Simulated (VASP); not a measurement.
# KFeF3 (Pm-3m) in VASP: single point with PBE+D3(BJ)

Aim: the single point of KFeF3 with PBE+D3(BJ).

Program: VASP 6.6.1. These are calculated values, not measurements. Logs are shortened: lines on timing, memory, paths and dates and some standing lists are left out, and cuts for length are marked.

## (1) The structure

Symmetry: Pm-3m, No. 221, cubic system. Conventional cell: a = 4.131 Å, b = 4.131 Å, c = 4.131 Å, α = 90.00°, β = 90.00°, γ = 90.00°. K (site symmetry m-3m) has 12 F at 2.92 Å as nearest neighbours. Fe (site symmetry m-3m) has 6 F at 2.07 Å as nearest neighbours. F (site symmetry 4/mmm) has 2 Fe at 2.07 Å as nearest neighbours.

## (2) Single point, PBE+D3(BJ), collinear spin, typed start

File INCAR:

```
SYSTEM = KFeF3
PREC = Accurate ; ENCUT = 520
EDIFF = 1E-6 ; ISMEAR = 0
SIGMA = 0.1 ; LREAL = .FALSE.
LASPH = .TRUE. ; NELM = 150
ALGO = Normal ; ISIF = 2
LWAVE = .FALSE. ; LCHARG = .TRUE.
ISPIN = 2 ; MAGMOM = 0 3.75 0 0 0
LORBIT = 11 ; LMAXMIX = 4
GGA = PE ; IVDW = 12
LELF = .TRUE. ; LVHAR = .TRUE.
NBANDS = 31
```

File KPOINTS:

```
Automatic mesh
0
G
  8 8 8
  0 0 0
```

File POSCAR:

```
KFeF3
1.0
    4.1314473424      0.0000000000      0.0000000000
    0.0000000000      4.1314473424      0.0000000000
    0.0000000000      0.0000000000      4.1314473424
K Fe F
1 1 3
Direct
    0.5000000000      0.5000000000      0.5000000000
    0.0000000000      0.0000000000      0.0000000000
    0.5000000000      0.0000000000      0.0000000000
    0.0000000000      0.5000000000      0.0000000000
    0.0000000000      0.0000000000      0.5000000000
```

Potentials or basis: VASP PAW PBE potentials, release 64 (K_sv, Fe, F).

Run with:

```
$ cat potpaw_PBE.64/K_sv/POTCAR potpaw_PBE.64/Fe/POTCAR potpaw_PBE.64/F/POTCAR > POTCAR
$ mpirun -np 1 vasp_std > vasp.out
```

OUTCAR:

```text
SYSTEM = KFeF3
   PREC = Accurate
   ENCUT = 520
   EDIFF = 1E-6
   ISMEAR = 0
   LREAL = .FALSE.
   LASPH = .TRUE.
   NELM = 150
   ISIF = 2
   ISPIN = 2
   LORBIT = 11
   GGA = PE
   IVDW = 12
 IVDW          = 12

 ion  position               nearest neighbor table
   1  0.500  0.500  0.500-
   2  0.000  0.000  0.000-   3 2.07   4 2.07   5 2.07   5 2.07   4 2.07   3 2.07
   3  0.500  0.000  0.000-   2 2.07   2 2.07
   4  0.000  0.500  0.000-   2 2.07   2 2.07
   5  0.000  0.000  0.500-   2 2.07   2 2.07

  LATTYP: Found a simple cubic cell.
 ALAT       =     4.1314473424

  Lattice vectors:

 A1 = (   4.1314473424,   0.0000000000,   0.0000000000)
 A2 = (   0.0000000000,   4.1314473424,   0.0000000000)
 A3 = (   0.0000000000,   0.0000000000,   4.1314473424)

Analysis of symmetry for initial positions (statically):
=====================================================================
 Subroutine PRICEL returns:
 Original cell was already a primitive cell.

 Routine SETGRP: Setting up the symmetry group for a
 simple cubic supercell.

 Subroutine GETGRP returns: Found 48 space group operations
 (whereof 48 operations were pure point group operations)
 out of a pool of 48 trial point group operations.

The static configuration has the point symmetry O_h .

Analysis of symmetry for dynamics (positions and initial velocities):
=====================================================================
 Subroutine PRICEL returns:
 Original cell was already a primitive cell.

 Routine SETGRP: Setting up the symmetry group for a
 simple cubic supercell.

 Subroutine GETGRP returns: Found 48 space group operations
 (whereof 48 operations were pure point group operations)
 out of a pool of 48 trial point group operations.

The dynamic configuration has the point symmetry O_h .

Analysis of structural, dynamic, and magnetic symmetry:
=====================================================================
 Subroutine PRICEL returns:
 Original cell was already a primitive cell.

 Routine SETGRP: Setting up the symmetry group for a
 simple cubic supercell.

 Subroutine GETGRP returns: Found 48 space group operations
 (whereof 48 operations were pure point group operations)
 out of a pool of 48 trial point group operations.

The overall configuration has the point symmetry O_h .

 Subroutine INISYM returns: Found 48 space group operations
 (whereof 48 operations are pure point group operations),
 and found     1 'primitive' translations

----------------------------------------------------------------------------------------

                                     Primitive cell

  volume of cell :      70.5191

  direct lattice vectors                    reciprocal lattice vectors
     4.131447342  0.000000000  0.000000000     0.242045927  0.000000000  0.000000000
     0.000000000  4.131447342  0.000000000     0.000000000  0.242045927  0.000000000
     0.000000000  0.000000000  4.131447342     0.000000000  0.000000000  0.242045927

  length of vectors
     4.131447342  4.131447342  4.131447342     0.242045927  0.242045927  0.242045927

  position of ions in fractional coordinates (direct lattice)
     0.500000000  0.500000000  0.500000000
     0.000000000  0.000000000  0.000000000
     0.500000000  0.000000000  0.000000000
     0.000000000  0.500000000  0.000000000
     0.000000000  0.000000000  0.500000000

  ion indices of the primitive-cell ions
   primitive index   ion index
                 1           1
                 2           2
                 3           3
                 4           4
                 5           5

----------------------------------------------------------------------------------------

 KPOINTS: Automatic mesh

Automatic generation of k-mesh.
 Grid dimensions read from file:
 generate k-points for:    8    8    8

 Generating k-lattice:

  Cartesian coordinates                     Fractional coordinates (reciprocal lattice)
     0.030255741  0.000000000  0.000000000     0.125000000  0.000000000  0.000000000
     0.000000000  0.030255741  0.000000000     0.000000000  0.125000000  0.000000000
     0.000000000  0.000000000  0.030255741     0.000000000  0.000000000  0.125000000

  Length of vectors
     0.030255741  0.030255741  0.030255741

  Shift w.r.t. Gamma in fractional coordinates (k-lattice)
     0.000000000  0.000000000  0.000000000

 Subroutine IBZKPT returns following result:
 ===========================================

 Found     35 irreducible k-points:

 Following reciprocal coordinates:
            Coordinates               Weight
  0.000000  0.000000  0.000000      1.000000
  0.125000  0.000000  0.000000      6.000000
  0.250000  0.000000  0.000000      6.000000
  0.375000  0.000000  0.000000      6.000000
  0.500000  0.000000  0.000000      3.000000
  0.125000  0.125000  0.000000     12.000000
[... 16 lines left out ...]
  0.375000  0.375000  0.125000     24.000000
  0.500000  0.375000  0.125000     24.000000
 [... further k-points ...]
   k-points           NKPTS =     35   k-points in BZ     NKDIM =     35   number of bands    NBANDS=     31
   number of dos      NEDOS =    301   number of ions     NIONS =      5
   total plane-waves  NPLWV =  32768
   dimension x,y,z NGX =    32 NGY =   32 NGZ =   32
   dimension x,y,z NGXF=    64 NGYF=   64 NGZF=   64
   ions per type =               1   1   3
   NGX,Y,Z   is equivalent  to a cutoff of  12.88, 12.88, 12.88 a.u.
   NGXF,Y,Z  is equivalent  to a cutoff of  25.75, 25.75, 25.75 a.u.
 SYSTEM =  KFeF3
   PREC   = accura    normal or accurate (medium, high low for compatibility)
   ISTART =      0    job   : 0-new  1-cont  2-samecut
   ICHARG =      2    charge: 1-file 2-atom 10-const
   ISPIN  =      2    spin polarized calculation?
   LNONCOLLINEAR =      F non collinear calculations
   LSORBIT =      F    spin-orbit coupling
   LASPH  =      T    aspherical Exc in radial PAW
   ENCUT  =  520.0 eV  38.22 Ry    6.18 a.u.   7.68  7.68  7.68*2*pi/ulx,y,z
   NELM   =    150;   NELMIN=  2; NELMDL= -5     # of ELM steps
   EDIFF  = 0.1E-05   stopping-criterion for ELM
   LREAL  =      F    real-space projection
   EDIFFG = 0.1E-04   stopping-criterion for IOM
   NSW    =      0    number of steps for IOM
   IBRION =     -1    ionic relax: 0-MD 1-quasi-New 2-CG
   NFREE  =      0    steps in history (QN), initial steepest desc. (CG)
   ISIF   =      2    stress and relaxation
   ISYM   =      2    0-nonsym 1-usesym 2-fastsym
   POTIM  = 0.5000    time-step for ionic-motion
   TEBEG  =    0.0;   TEEND  =   0.0 temperature during run
   PSTRESS=    0.0 pullay stress
   NELECT =      38.0000    total number of electrons
   NUPDOWN=      -1.0000    fix difference up-down
   EMIN   =  10.00;   EMAX   =-10.00  energy-range for DOS
   EFERMI =   0.00;   METHOD = LEGACY
   ISMEAR =     0;   SIGMA  =   0.10  broadening in eV -4-tet -1-fermi 0-gaus
   EFERMI_NEDOS =   21; number of points for ismear=-14 and -15
   IALGO  =     38    algorithm
   IMIX   =      4    mixing-type and parameters
     AMIX     =   0.40;   BMIX     =  1.00
     AMIX_MAG =   1.60;   BMIX_MAG =  1.00
  volume/ion in A,a.u.               =      14.10        95.18
  Fermi-wavevector in a.u.,A,eV,Ry     =   1.332193  2.517480 24.146778  1.774738
  Thomas-Fermi vector in A             =   2.461146
   LORBIT       =     11    0 simple, 1 ext, 2 COOP (PROOUT), +10 PAW based schemes
   GGA     = PE    functional components
   LHFCALC =     F    Hartree Fock is set to
   AEXX    =    0.0000 exact exchange contribution
   IVDW    =    12    specifies the selected vdW correction
   LEPSILON=     F    determine dielectric tensor
   LRPA    =     F    only Hartree local field effects (RPA)
 spin polarized calculation
 Gauss-broadening in eV      SIGMA  =   0.10
  energy-cutoff  :      520.00
  volume of cell :       70.52
 maximum number of plane-waves:      1935
 NGX is ok and might be reduce to    32
   NGX = 15   NGY = 15   NGZ = 15

 number of electron      38.0000020 magnetization       4.0000551

 Free energy of the ion-electron system (eV)
  ---------------------------------------------------
  ext. energy  EPLUGINS =         0.00000000
  ---------------------------------------------------
  free energy    TOTEN  =       -26.24879292 eV

  energy without entropy =      -26.22765010  energy(sigma->0) =      -26.23822151

 E-fermi :   2.8800     XC(G=0):  -9.5717

 val. band max:        2.8304205072   @ k =   0.5000   0.2500   0.1250
 cond. band min:       2.9304174944   @ k =   0.3750   0.0000   0.0000
 fundamental gap:      0.0999969872
 Fermi energy:         2.8799648652

 spin component 1

 k-point     1 :       0.0000    0.0000    0.0000
  band No.  band energies     occupation
      1     -27.8543      1.00000
      2     -22.1245      1.00000
      3     -21.6475      1.00000
      4     -21.6475      1.00000
      5     -11.3322      1.00000
      6     -11.3322      1.00000
[... 805 lines left out ...]
     30      12.1423      0.00000
     31      13.6764      0.00000

 [... further k-points ...]

 spin component 2

 k-point     1 :       0.0000    0.0000    0.0000
  band No.  band energies     occupation
      1     -27.8552      1.00000
      2     -21.9510      1.00000
      3     -21.4719      1.00000
      4     -21.4719      1.00000
      5     -11.3327      1.00000
      6     -11.3327      1.00000
[... 805 lines left out ...]
     30      12.6236      0.00000
     31      14.2206      0.00000

 [... further k-points ...]

------------------------ aborting loop because EDIFF is reached ----------------------------------------

 Edisp (eV)   -0.65113

 E8    (eV) :    -0.2708

  FORCE on cell =-STRESS in cart. coord.  units (eV):
  Direction    XX          YY          ZZ          XY          YZ          ZX
  --------------------------------------------------------------------------------------
  -------------------------------------------------------------------------------------
  Total      -0.00259    -0.00259    -0.00259     0.00000     0.00000    -0.00000
  in kB      -0.05891    -0.05891    -0.05891     0.00000     0.00000    -0.00000
  external pressure =       -0.06 kB  Pullay stress =        0.00 kB

 VOLUME and BASIS-vectors are now :
 -----------------------------------------------------------------------------
  energy-cutoff  :      520.00
  volume of cell :       70.52
      direct lattice vectors                 reciprocal lattice vectors
     4.131447342  0.000000000  0.000000000     0.242045927  0.000000000  0.000000000
     0.000000000  4.131447342  0.000000000     0.000000000  0.242045927  0.000000000
     0.000000000  0.000000000  4.131447342     0.000000000  0.000000000  0.242045927

 POSITION                                       TOTAL-FORCE (eV/Angst)
 -----------------------------------------------------------------------------------
      2.06572      2.06572      2.06572         0.000000      0.000000      0.000000
      0.00000      0.00000      0.00000         0.000000      0.000000      0.000000
      2.06572      0.00000      0.00000         0.000000      0.000000      0.000000
      0.00000      2.06572      0.00000         0.000000      0.000000      0.000000
      0.00000      0.00000      2.06572         0.000000      0.000000      0.000000
 -----------------------------------------------------------------------------------
    total drift:                                0.000000      0.000000     -0.000000

  FREE ENERGIE OF THE ION-ELECTRON SYSTEM (eV)
  ---------------------------------------------------
  free  energy   TOTEN  =       -26.8999184442 eV

  energy  without entropy=      -26.8787756203  energy(sigma->0) =      -26.88934703

 total charge

# of ion       s       p       d       tot
------------------------------------------
    1        1.953   5.586   0.021   7.560
    2        0.244   0.318   6.082   6.645
    3        1.733   4.359   0.000   6.092
    4        1.733   4.359   0.000   6.092
    5        1.733   4.359   0.000   6.092
--------------------------------------------------
tot          7.396  18.982   6.103  32.481

 magnetization (x)

# of ion       s       p       d       tot
------------------------------------------
    1       -0.000  -0.000  -0.001  -0.001
    2        0.022   0.021   3.622   3.666
    3        0.006   0.077   0.000   0.084
    4        0.006   0.077   0.000   0.084
    5        0.006   0.077   0.000   0.084
--------------------------------------------------
tot          0.042   0.253   3.622   3.916
```

It took 69 s on 1 thread of Intel Xeon 6975P-C (Granite Rapids), shared host; peak memory 0.29 GiB.

Results:

```yaml
Free_energy: -26.8999 eV
Pressure: 0.0 GPa
Band_gap_on_the_k_mesh: none (metal or under the smearing width)
Net_moment: 4.00 μB per cell
Site_moments: K -0.00; Fe +3.67; F +0.08 μB
Valence_electrons_inside_the_program's_atomic_spheres: K 7.56; Fe 6.64; F 6.09
Dispersion_energy_per_atom: -0.130 eV
```

Caveat: a cell with one magnetic atom can't hold antiferromagnetic order, which such compounds often take; semilocal functionals often make such compounds metallic where correlation or magnetic order opens a gap, which also shifts bond lengths; pairwise dispersion overbinds metals, which lowers pressure and volume. With open d or f shells a metallic result of PBE can be an artefact of self-interaction; +U or a hybrid may open a gap.
